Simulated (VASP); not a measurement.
The system is GaSn3.

```
Sn Ga
1.0
    -2.27240    2.27240    4.91073
     2.27240   -2.27240    4.91073
     2.27240    2.27240   -4.91073
Sn Ga
3 1
Direct
  0.50000 0.50000 0.00000
  0.25000 0.75000 0.50000
  0.75000 0.25000 0.50000
  0.00000 0.00000 0.00000
```

The cell comes from a database or a generator and needn't be the stable form of this composition.

```yaml
Program: VASP 6.6.1
Task: relaxation of cell and atoms
Functional: PBEsol
Potentials_or_basis: VASP PAW PBE potentials, release 64 (Sn_d, Ga_d)
Cutoff: 600 eV
k_mesh: 6 × 6 × 6
Occupations: fermi-dirac, width 0.05 eV
Spin: no spin polarisation
```

At the start: pressure -1.3 GPa; volume 25.36 Å³/atom.

Question: Where does the relaxation end?

Answer: Over 10 steps the energy falls by 9.9 meV/atom and the volume is 24.68 Å³/atom (-2.7 %); space group I4/mmm (No. 139, to 0.05 Å).

Step by step:
```csv
step,energy change (eV),largest force (eV/Å),pressure (GPa),volume (Å³)
1,0.0000,0.0000,-1.31,101.43
2,-0.0189,0.0000,0.21,98.41
3,-0.0192,0.0000,0.41,98.07
4,-0.0286,0.0000,0.46,97.99
5,-0.0371,0.0000,0.48,97.85
6,-0.0200,0.0000,0.97,97.45
7,-0.0380,0.0000,0.55,97.77
8,-0.0381,0.0000,0.53,97.79
9,-0.0387,0.0000,-0.40,99.43
10,-0.0396,0.0000,0.00,98.72
```

Final structure:
```
CELL_PARAMETERS angstrom
-2.20535 2.20535 5.07437
2.20535 -2.20535 5.07437
2.20535 2.20535 -5.07437
ATOMIC_POSITIONS crystal
Sn 0.50000 0.50000 0.00000
Sn 0.25000 0.75000 0.50000
Sn 0.75000 0.25000 0.50000
Ga 0.00000 0.00000 0.00000
```

Caveat: the PAW data sets were made with another functional, which shifts forces and pressure a little.

Time and hardware: the PBEsol cell relaxation behind this (4 atoms in its input) took 37 min on one MPI rank of Intel Xeon Platinum 8375C (Ice Lake). The command was `mpirun -np 1 vasp_std > vasp.out`. The host was shared with other jobs, which can slow a run.
